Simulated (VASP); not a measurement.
Runs of VASP 6.6.1 on CuTe. The cell holds a slab with vacuum, 4 atoms: a = 3.155 Å, b = 4.092 Å, c = 21.877 Å, α = 90.00°, β = 90.00°, γ = 90.00°. 

```tsv
task	level	potentials or basis	spin	cell	cutoff (eV)	dipole correction	gap on the mesh (eV)	relaxed volume (Å³/atom)	largest force (eV/Å)	work function (eV)
relaxation of cell and atoms	PBE+D3(BJ)	VASP PAW PBE potentials, release 64 (Te, Cu)	off	relaxed	600	-	none	(b)	-	-
relaxation of cell and atoms	PBE	VASP PAW PBE potentials, release 64 (Te, Cu)	off	relaxed	600	-	none	71.83	0.01	-
relaxation of cell and atoms	LDA	VASP PAW LDA potentials, release 64 (Te, Cu)	off	relaxed	600	-	none	67.47	-	-
band structure	r2SCAN	VASP PAW PBE potentials, release 64 (Te, Cu)	off	Pmmn, 68.96 Å³/atom	520	yes	-	-	(a)	4.59
relaxation of cell and atoms	PBEsol	VASP PAW PBE potentials, release 64 (Te, Cu)	off	relaxed	600	-	none	-	-	-
band structure	PBE+D3(BJ)	VASP PAW PBE potentials, release 64 (Te, Cu)	off	Pmmn, 68.96 Å³/atom	520	yes	-	-	-	4.46
band structure	PBE+D3(BJ)	VASP PAW PBE potentials, release 64 (Te, Cu)	SOC, no magnetisation	Pmmn, 68.96 Å³/atom	520	yes	-	-	0.01	4.39
```

Alike in all rows: k mesh 10 × 8 × 1; smearing gaussian 0.03 eV.

**Question.** Fill in the values left out.

**Answer.** (a) 0.15; (b) 68.91.

Caveats: the PAW data sets were made with another functional, which shifts forces and pressure a little (some runs); spin-orbit coupling is left out, which moves the levels of the heavy elements (some runs); the relaxation stopped at its first step, so nothing moved (some runs).

A k mesh can miss the band edges, and rows without SOC leave out spin-orbit coupling on Te.

A gap of «none» marks a metal or a gap under the smearing width.

Wall-clock times with 4 atoms in the input: PBE+D3(BJ) band structure, 2.6 min on 2 MPI ranks; PBEsol cell relaxation, 3.3 min on one MPI rank; LDA cell relaxation, 4.4 min on one MPI rank; r2SCAN band structure, 10 min on 2 MPI ranks; PBE+D3(BJ) band structure with spin-orbit coupling, 14 min on 2 MPI ranks; PBE+D3(BJ) cell relaxation, 17 min on 2 MPI ranks; PBE cell relaxation, 36 min on one MPI rank. They ran on various AMD EPYC and Intel Xeon processors. This isn't a like-for-like benchmark. The hosts were shared with other jobs.
